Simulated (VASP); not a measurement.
# Which magnetic order does ZrMnP take?, part 2 of 3

Is ZrMnP a ferromagnet or an antiferromagnet at this level? The start is a computed cell from the Materials Project.

VASP 6.6.1, plane waves and PAW; the level of theory is named at each step.

Still holding for the runs below: The magnetic state follows from one typed start and may not be the lowest.

So far, largest spin moment in the PAW sphere (μB): step 2 (magnetic order, 12 atoms, start order ferro) 2.07.

**3. Magnetic order, 12 atoms, start order antiferro**

This step: PBE, spin-polarised, from moments of both signs; plane waves and PAW (Zr_sv, Mn_pv, P) (VASP 6.6.1).

The input, INCAR:

```
SYSTEM = ZrMnP
PREC = Normal
ENCUT = 350
EDIFF = 1E-06
NELM = 150
ISMEAR = -1
SIGMA = 0.1
LREAL = .FALSE.
ALGO = Normal
GGA = PE
NBANDS = 76
ISPIN = 2
MAGMOM = 0 0 0 0 3.5 3.5 -3.5 -3.5 0 0 0 0
LASPH = .TRUE.
LMAXMIX = 4
LORBIT = 11
LWAVE = .FALSE.
LCHARG = .TRUE.
KPAR = 4
AMIX = 0.2
BMIX = 1E-04
AMIX_MAG = 0.8
BMIX_MAG = 1E-04
```

The input, POSCAR:

```
ZrMnP
1.0
    6.4484385102      0.0000000000      0.0000000000
    0.0000000000      3.6314312100      0.0000000000
    0.0000000000      0.0000000000      7.5877317903
Zr Mn P
4 4 4
Direct
    0.0329961200      0.2500000000      0.3238858900
    0.5329961200      0.2500000000      0.1761141100
    0.4670038800      0.7500000000      0.8238858900
    0.9670038800      0.7500000000      0.6761141100
    0.8652108400      0.7500000000      0.0599014500
    0.6347891600      0.2500000000      0.5599014500
    0.3652108400      0.7500000000      0.4400985500
    0.1347891600      0.2500000000      0.9400985500
    0.7651463200      0.2500000000      0.8722521600
    0.2651463100      0.2500000000      0.6277478400
    0.2348536800      0.7500000000      0.1277478400
    0.7348536800      0.7500000000      0.3722521600
```

The input, KPOINTS:

```
Automatic mesh
0
Gamma
6 10 6
0 0 0
```

Potentials, in the order of the species: Zr_sv, Mn_pv and P (PBE family, release 64).

The run is started by

```
$ mpirun -np 4 vasp_std
```

Log:

```text
[... set-up lines as in an earlier step ...]
 entering main loop
       N       E                     dE             d eps       ncg     rms          rms(c)
DAV:   1     0.126827829952E+04    0.12683E+04   -0.50513E+04 30832   0.135E+03
DAV:   2     0.206200641848E+02   -0.12477E+04   -0.12010E+04 29440   0.450E+02
DAV:   3    -0.103314441435E+03   -0.12393E+03   -0.11970E+03 43248   0.137E+02
DAV:   4    -0.112119055366E+03   -0.88046E+01   -0.87104E+01 41712   0.285E+01
DAV:   5    -0.112697263774E+03   -0.57821E+00   -0.57738E+00 46696   0.704E+00    0.481E+01
DAV:   6    -0.110430423028E+03    0.22668E+01   -0.75069E+01 38912   0.422E+01    0.326E+01
DAV:   7    -0.105574371114E+03    0.48561E+01   -0.43027E+01 38676   0.337E+01    0.258E+01
DAV:   8    -0.103984160638E+03    0.15902E+01   -0.94261E+00 39992   0.137E+01    0.745E+00
DAV:   9    -0.103955914173E+03    0.28246E-01   -0.81848E-01 40900   0.363E+00    0.414E+00
DAV:  10    -0.103948377634E+03    0.75365E-02   -0.33629E-01 43576   0.237E+00    0.120E+00
DAV:  11    -0.103947183874E+03    0.11938E-02   -0.37625E-02 41536   0.973E-01    0.871E-01
DAV:  12    -0.103948783173E+03   -0.15993E-02   -0.17894E-02 39112   0.702E-01    0.434E-01
DAV:  13    -0.103948693899E+03    0.89274E-04   -0.39062E-03 39136   0.292E-01    0.188E-01
DAV:  14    -0.103948754517E+03   -0.60618E-04   -0.98275E-04 33608   0.200E-01    0.832E-02
DAV:  15    -0.103948730821E+03    0.23696E-04   -0.18422E-04 39104   0.637E-02    0.347E-02
DAV:  16    -0.103948732289E+03   -0.14684E-05   -0.27545E-05 37280   0.244E-02    0.122E-02
DAV:  17    -0.103948733976E+03   -0.16863E-05   -0.38804E-06 28064   0.106E-02    0.532E-03
DAV:  18    -0.103948733654E+03    0.32210E-06   -0.88930E-07 16912   0.510E-03
   1 F= -.10394873E+03 E0= -.10378810E+03  d E =-.321273E+00  mag=    -0.0000
```

The job ended after 5 min (4 MPI ranks of Intel Xeon Platinum 8259CL at 2.50GHz (Skylake/Cascade Lake), shared host; peak memory 3.6 GiB; 20 min of CPU time).

Parts of OUTCAR (step 3):

```text
 Found     96 irreducible k-points:

   NELECT =     120.0000    total number of electrons

 E-fermi :  10.6950

 spin component 1
 k-point     1 :       0.0000    0.0000    0.0000
  band No.  band energies     occupation
    ...
     57      10.3103      0.97910
     58      10.3745      0.96101
     59      10.5333      0.83438
     60      10.6216      0.67553
     61      10.6631      0.57890
     62      11.0265      0.03505
     63      11.1417      0.01135
     64      11.5118      0.00028
     65      11.5457      0.00020
     66      11.8710      0.00001
    ...

 k-point     2 :       0.1667    0.0000    0.0000
  band No.  band energies     occupation
    ...
     57      10.2594      0.98733
     58      10.3142      0.97828
     59      10.4353      0.93066
     60      10.6448      0.62277
     61      10.6696      0.56314
     62      11.0011      0.04472
     63      11.2521      0.00379
     64      11.2869      0.00268
     65      11.5696      0.00016
     66      11.8825      0.00001
    ...

 k-point     3 :       0.3333    0.0000    0.0000
  band No.  band energies     occupation
    ...
     57      10.0493      0.99843
     58      10.3023      0.98066
     59      10.3783      0.95955
     60      10.6707      0.56035
     61      10.6937      0.50306
     62      11.0320      0.03324
     63      11.1269      0.01314
     64      11.3234      0.00186
     65      11.4311      0.00064
     66      11.7817      0.00002
    ...

 k-point     4 :       0.5000    0.0000    0.0000
  band No.  band energies     occupation
    ...
     56       9.8949      0.99966
     57      10.0028      0.99901
     58      10.2690      0.98607
     59      10.5686      0.77964
     60      10.6325      0.65121
     61      10.7872      0.28445
     62      10.9758      0.05687
     63      11.1261      0.01324
     64      11.1386      0.01170
     65      11.6640      0.00006
    ...

  Total       -0.5795317     -1.7828539     -4.9459568      0.0000000      0.0000000      0.0000000
  in kB       -5.2256877    -16.0761472    -44.5981196      0.0000000      0.0000000      0.0000000
  external PRESSURE =     -21.9666515 kB  Pullay stress =       0.0000000 kB

 POSITION                                       TOTAL-FORCE (eV/Angst)
 -----------------------------------------------------------------------------------
      0.21277      0.90786      2.45756         0.060408     -0.000000      0.008111
      3.43699      0.90786      1.33631         0.060408      0.000000     -0.008111
      3.01145      2.72357      6.25143        -0.060408      0.000000      0.008111
      6.23567      2.72357      5.13017        -0.060408     -0.000000     -0.008111
      5.57926      2.72357      0.45452        -0.199775     -0.000000     -0.017847
      4.09340      0.90786      4.24838         0.199775      0.000000     -0.017847
      2.35504      2.72357      3.33935        -0.199775     -0.000000      0.017847
      0.86918      0.90786      7.13322         0.199775      0.000000      0.017847
      4.93400      0.90786      6.61842         0.307926      0.000000      0.098869
      1.70978      0.90786      4.76318         0.307926     -0.000000     -0.098869
      1.51444      2.72357      0.96932        -0.307926     -0.000000     -0.098869
      4.73866      2.72357      2.82455        -0.307926     -0.000000      0.098869
 -----------------------------------------------------------------------------------
    total drift:                                0.000005      0.000000      0.000005

  FREE ENERGIE OF THE ION-ELECTRON SYSTEM (eV)
  ---------------------------------------------------
  free  energy   TOTEN  =      -103.9487336537 eV

  energy  without entropy=     -103.6274604524  energy(sigma->0) =     -103.78809705

 total charge
# of ion       s       p       d       tot
------------------------------------------
    1        2.160   6.000   1.720   9.881
    2        2.160   6.000   1.720   9.881
    3        2.160   6.000   1.720   9.881
    4        2.160   6.000   1.720   9.881
    5        0.304   6.318   5.172  11.795
    6        0.304   6.318   5.172  11.795
    7        0.304   6.318   5.172  11.795
    8        0.304   6.318   5.172  11.795
    9        0.994   1.513   0.000   2.507
   10        0.994   1.513   0.000   2.507
   11        0.994   1.513   0.000   2.507
   12        0.994   1.513   0.000   2.507
--------------------------------------------------
tot         13.833  55.327  27.570  96.730

 magnetization (x)
# of ion       s       p       d       tot
------------------------------------------
    1        0.001   0.001   0.025   0.027
    2       -0.001  -0.001  -0.025  -0.027
    3        0.001   0.001   0.025   0.027
    4       -0.001  -0.001  -0.025  -0.027
    5        0.019   0.023   1.960   2.003
    6        0.019   0.023   1.960   2.003
    7       -0.019  -0.023  -1.960  -2.003
    8       -0.019  -0.023  -1.960  -2.003
    9        0.000  -0.006   0.000  -0.005
   10       -0.000   0.006   0.000   0.005
   11       -0.000   0.006   0.000   0.005
   12        0.000  -0.006   0.000  -0.005
--------------------------------------------------
tot          0.000   0.000   0.000   0.000

[... 9 parts as in an earlier step ...]

[... 4 further parts left out ...]
```

Numbers from this step:

```
electronic cycles       : 18
free energy (TOTEN)     : -103.9487 eV
energy at zero smearing : -103.7881 eV
Fermi energy            : 10.70 eV
```

Spin moment in the PAW sphere by atom:

```
atom  spin moment in the PAW sphere (μB)
 Zr1                                0.03
 Zr2                               -0.03
 Zr3                                0.03
 Zr4                               -0.03
 Mn5                                2.00
 Mn6                                2.00
 Mn7                               -2.00
 Mn8                               -2.00
  P9                               -0.01
 P10                                0.01
 P11                                0.01
 P12                               -0.01
```

Force by atom:

```
atom  x (eV/Å)  y (eV/Å)  z (eV/Å)   size
 Zr1     0.060     0.000     0.008  0.061
 Zr2     0.060     0.000    -0.008  0.061
 Zr3    -0.060     0.000     0.008  0.061
 Zr4    -0.060     0.000    -0.008  0.061
 Mn5    -0.200     0.000    -0.018  0.201
 Mn6     0.200     0.000    -0.018  0.201
 Mn7    -0.200     0.000     0.018  0.201
 Mn8     0.200     0.000     0.018  0.201
  P9     0.308     0.000     0.099  0.323
 P10     0.308     0.000    -0.099  0.323
 P11    -0.308     0.000    -0.099  0.323
 P12    -0.308     0.000     0.099  0.323
```

Spin density in the ac plane at fractional y = 0.250, with atoms of Zr and Mn and P within 0.2 Å of it.

Ten even steps from '_' (-2.5 e/Å³) to '@' (2.5 e/Å³), each cell a mean:
```
==::__..--==++++++++++++++++++++++==
==::__..====++++++++++++++++++++++==
====----====++++++++++++++++++++++++
==========++++++++++++++++++++++++++
++++++++++++++++++++++++++++++++++++
++++++++++++++++++++++++++++++++++++
++++++++++++====++++++++++++++++++++
++++++++++++==++++++++****++++++++++
++++++++++++++++++++##@@%%**++++++++
++++++++++++++++++++##@@%%**++++++++
++++++++++++++++++++++****++++++++++
++++++++++++++++++++++++++++++++++++
++++++++++++++++++++++++++++++++++++
++++++++++++++++++++++++++++++++++++
++++++++++++++++++++==++++++++++++++
++++++++++++++++++++++++++++++++++++
++++++++++++++++==++++++++++++++++++
++++++++++++++++++++++======++++++++
++====++++++++++++==++++++==++++++++
==========++++++++==++++++++++++++++
====----====++++++++++++++++++++++==
```
Columns run along a (6.4 Å), rows up along c (7.6 Å). Atoms in or near the plane, at fractional coordinates: Zr at (0.03, 0.32), Zr at (0.53, 0.18), Mn at (0.63, 0.56), Mn at (0.13, 0.94), P at (0.77, 0.87), P at (0.27, 0.63).

Valence density in the ac plane at fractional y = 0.250, with atoms of Zr and Mn and P within 0.2 Å of it. It is the smooth field of the valence electrons, not physical close to the nuclei.

Ten steps, logarithmic in the rise over the least value, from '_' (0 e/Å³) to '@' (14 e/Å³), each cell a mean:
```
==%%@@@@**--::....::::------------::
==%%@@@@**--::....::::----::::------
--**####==::::....::::----____------
::------::::::......::------------::
::::::------::::::::::::--------::::
::::----------::::::::::------::::::
..::------------::::--==--::::::....
::::----..__--------**%%##==::::....
::::------::------++%%@@@@**--::....
::::------------::++%%@@@@**--::....
::::::::----::::::--**##**==::::::::
====--::::::::::::::------::::::::--
##**++--::........::::::::::::::--++
####**==::......::::::::::::::::==##
####**==::....::--====--::....::==**
****++--::..::--++****++--::..::--++
====--::....::==######**--::....::--
::::::::::::::==######**--::......::
::::::::::::::--++****++--::........
::------::::::::--====--::::::::::::
--**####==::::::::::::::::----::::::
```
Columns run along a (6.4 Å), rows up along c (7.6 Å). Atoms in or near the plane, at fractional coordinates: Zr at (0.03, 0.32), Zr at (0.53, 0.18), Mn at (0.63, 0.56), Mn at (0.13, 0.94), P at (0.77, 0.87), P at (0.27, 0.63).

The largest moment at the end is 2.00 μB, and the moments of the cell sum to 0.00 μB.

**4. Magnetic order, 24 atoms, start order antiferro q=(1/2,0,0)**

System of this step: ZrMnP. It takes space group Pnma (No. 62, orthorhombic). Conventional cell: a = 6.448 Å, b = 3.631 Å, c = 7.588 Å, α = 90.00°, β = 90.00°, γ = 90.00°. Nearest to Zr lie 5 P at 2.67 to 2.75 Å and 5 Mn at 2.91 to 2.99 Å. Mn has 4 P at 2.40 to 2.51 Å and 2 Mn at 2.67 Å and 5 Zr at 2.91 to 2.99 Å nearest. Nearest to P lie 4 Mn at 2.40 to 2.51 Å and 5 Zr at 2.67 to 2.75 Å. Farther neighbours are not listed.

The input, INCAR:

```
SYSTEM = ZrMnP
PREC = Normal
ENCUT = 350
EDIFF = 1E-06
NELM = 150
ISMEAR = -1
SIGMA = 0.1
LREAL = Auto
ALGO = Normal
GGA = PE
NBANDS = 152
ISPIN = 2
MAGMOM = 0 0 0 0 0 0 0 0 3.5 -3.5 3.5 -3.5 3.5 -3.5 -3.5 3.5 0 0 0 0 0 0 0 0
LASPH = .TRUE.
LMAXMIX = 4
LORBIT = 11
LWAVE = .FALSE.
LCHARG = .FALSE.
KPAR = 4
AMIX = 0.2
BMIX = 1E-04
AMIX_MAG = 0.8
BMIX_MAG = 1E-04
```

The input, POSCAR:

```
ZrMnP
1.0
   12.8968770204      0.0000000000      0.0000000000
    0.0000000000      3.6314312100      0.0000000000
    0.0000000000      0.0000000000      7.5877317903
Zr Mn P
8 8 8
Direct
    0.0164980600      0.2500000000      0.3238858900
    0.5164980600      0.2500000000      0.3238858900
    0.2664980600      0.2500000000      0.1761141100
    0.7664980600      0.2500000000      0.1761141100
    0.2335019400      0.7500000000      0.8238858900
    0.7335019400      0.7500000000      0.8238858900
    0.4835019400      0.7500000000      0.6761141100
    0.9835019400      0.7500000000      0.6761141100
    0.4326054200      0.7500000000      0.0599014500
    0.9326054200      0.7500000000      0.0599014500
    0.3173945800      0.2500000000      0.5599014500
    0.8173945800      0.2500000000      0.5599014500
    0.1826054200      0.7500000000      0.4400985500
    0.6826054200      0.7500000000      0.4400985500
    0.0673945800      0.2500000000      0.9400985500
    0.5673945800      0.2500000000      0.9400985500
    0.3825731600      0.2500000000      0.8722521600
    0.8825731600      0.2500000000      0.8722521600
    0.1325731550      0.2500000000      0.6277478400
    0.6325731550      0.2500000000      0.6277478400
    0.1174268400      0.7500000000      0.1277478400
    0.6174268400      0.7500000000      0.1277478400
    0.3674268400      0.7500000000      0.3722521600
    0.8674268400      0.7500000000      0.3722521600
```

The input, KPOINTS:

```
Automatic mesh
0
Gamma
3 10 6
0 0 0
```

The run is started by

```
$ mpirun -np 4 vasp_std
```

Log:

```text
[banner, memory and clock lines left out]
running    4 mpi-ranks, on    1 nodes
[...]
LDA part: xc-table for (Slater+PW92), standard interpolation
 POSCAR, INCAR and KPOINTS ok, starting setup
[...]
entering main loop
       N       E                     dE             d eps       ncg     rms          rms(c)
DAV:   1     0.263096429444E+04    0.26310E+04   -0.98814E+04 31032   0.135E+03
DAV:   2     0.740099669339E+02   -0.25570E+04   -0.24475E+04 29216   0.455E+02
DAV:   3    -0.201829171700E+03   -0.27584E+03   -0.26325E+03 40312   0.145E+02
DAV:   4    -0.223323657992E+03   -0.21494E+02   -0.21234E+02 41656   0.330E+01
[...]
DAV:  18    -0.208493262326E+03    0.11830E-04   -0.53325E-05 37264   0.272E-02    0.179E-02
DAV:  19    -0.208493266909E+03   -0.45820E-05   -0.11645E-05 33520   0.141E-02    0.571E-03
DAV:  20    -0.208493266958E+03   -0.49262E-07   -0.17799E-06 18920   0.569E-03
   1 F= -.20849327E+03 E0= -.20824958E+03  d E =-.487365E+00  mag=     0.0000
```

Elapsed: 12 min, on 4 MPI ranks; peak memory 6 GiB; 46 min of CPU time.

From OUTCAR (step 4):

```text
  Total       -4.2236730     -3.5303004     -8.0201246      0.0000000      0.0000000      0.0000000
  in kB      -19.0426119    -15.9165118    -36.1590780      0.0000000      0.0000000      0.0000000
  external PRESSURE =     -23.7060672 kB  Pullay stress =       0.0000000 kB

 POSITION                                       TOTAL-FORCE (eV/Angst)
 -----------------------------------------------------------------------------------
      0.21277      0.90786      2.45756         0.069127      0.000000      0.073416
      6.66121      0.90786      2.45756         0.069127      0.000000      0.073416
      3.43699      0.90786      1.33631         0.060193      0.000000     -0.101530
      9.88543      0.90786      1.33631         0.060193     -0.000000     -0.101530
      3.01145      2.72357      6.25143        -0.069127      0.000000      0.073416
      9.45988      2.72357      6.25143        -0.069127      0.000000      0.073416
      6.23567      2.72357      5.13017        -0.060193      0.000000     -0.101530
     12.68410      2.72357      5.13017        -0.060193      0.000000     -0.101530
      5.57926      2.72357      0.45452        -0.013169      0.000000     -0.119562
     12.02770      2.72357      0.45452        -0.013169     -0.000000     -0.119562
      4.09340      0.90786      4.24838         0.013169      0.000000     -0.119562
     10.54184      0.90786      4.24838         0.013169     -0.000000     -0.119562
      2.35504      2.72357      3.33935        -0.044961      0.000000      0.168702
      8.80348      2.72357      3.33935        -0.044961      0.000000      0.168702
[...]
-----------------------------------------------------------------------------------
    total drift:                                0.000011      0.000000      0.000923

  FREE ENERGIE OF THE ION-ELECTRON SYSTEM (eV)
  ---------------------------------------------------
  free  energy   TOTEN  =      -208.4932669578 eV

  energy  without entropy=     -208.0059018123  energy(sigma->0) =     -208.24958439

 magnetization (x)
# of ion       s       p       d       tot
------------------------------------------
    1        0.002   0.001   0.031   0.034
    2       -0.002  -0.001  -0.031  -0.034
    3       -0.005  -0.002  -0.081  -0.088
    4        0.005   0.002   0.081   0.088
    5       -0.002  -0.001  -0.031  -0.034
    6        0.002   0.001   0.031   0.034
    7       -0.005  -0.002  -0.081  -0.088
    8        0.005   0.002   0.081   0.088
    9        0.011   0.018   1.994   2.022
   10       -0.011  -0.018  -1.994  -2.022
   11        0.011   0.018   1.994   2.022
   12       -0.011  -0.018  -1.994  -2.022
   13        0.014   0.019   1.960   1.993
[...]
--------------------------------------------------
tot          0.000   0.000  -0.000  -0.000

[... 3 further parts left out ...]
[key lines of the parts left out:]
E-fermi :  10.7089
```

The largest moment at the end is 2.02 μB, and the moments of the cell sum to 0.00 μB.

(Part 2 of 3 ends here.)

[Lines on the potential files, build, host, timing and source positions are cut from VASP's logs without a mark.]

[Logs are printed without paths, hosts, clocks, repeated set-up lines and the standing remarks that a program may print on its own settings, such as how far it seeks lower states.]

[Hosts, paths, dates, database ids (printed as entryN), source tags and the programs' standing remarks are cut or masked in the printed files.]

[Runs that stopped without an error message from VASP are left out.]

[In band tables of VASP the shares of atoms and orbitals are scaled to a sum of 1 inside the atoms' spheres.]
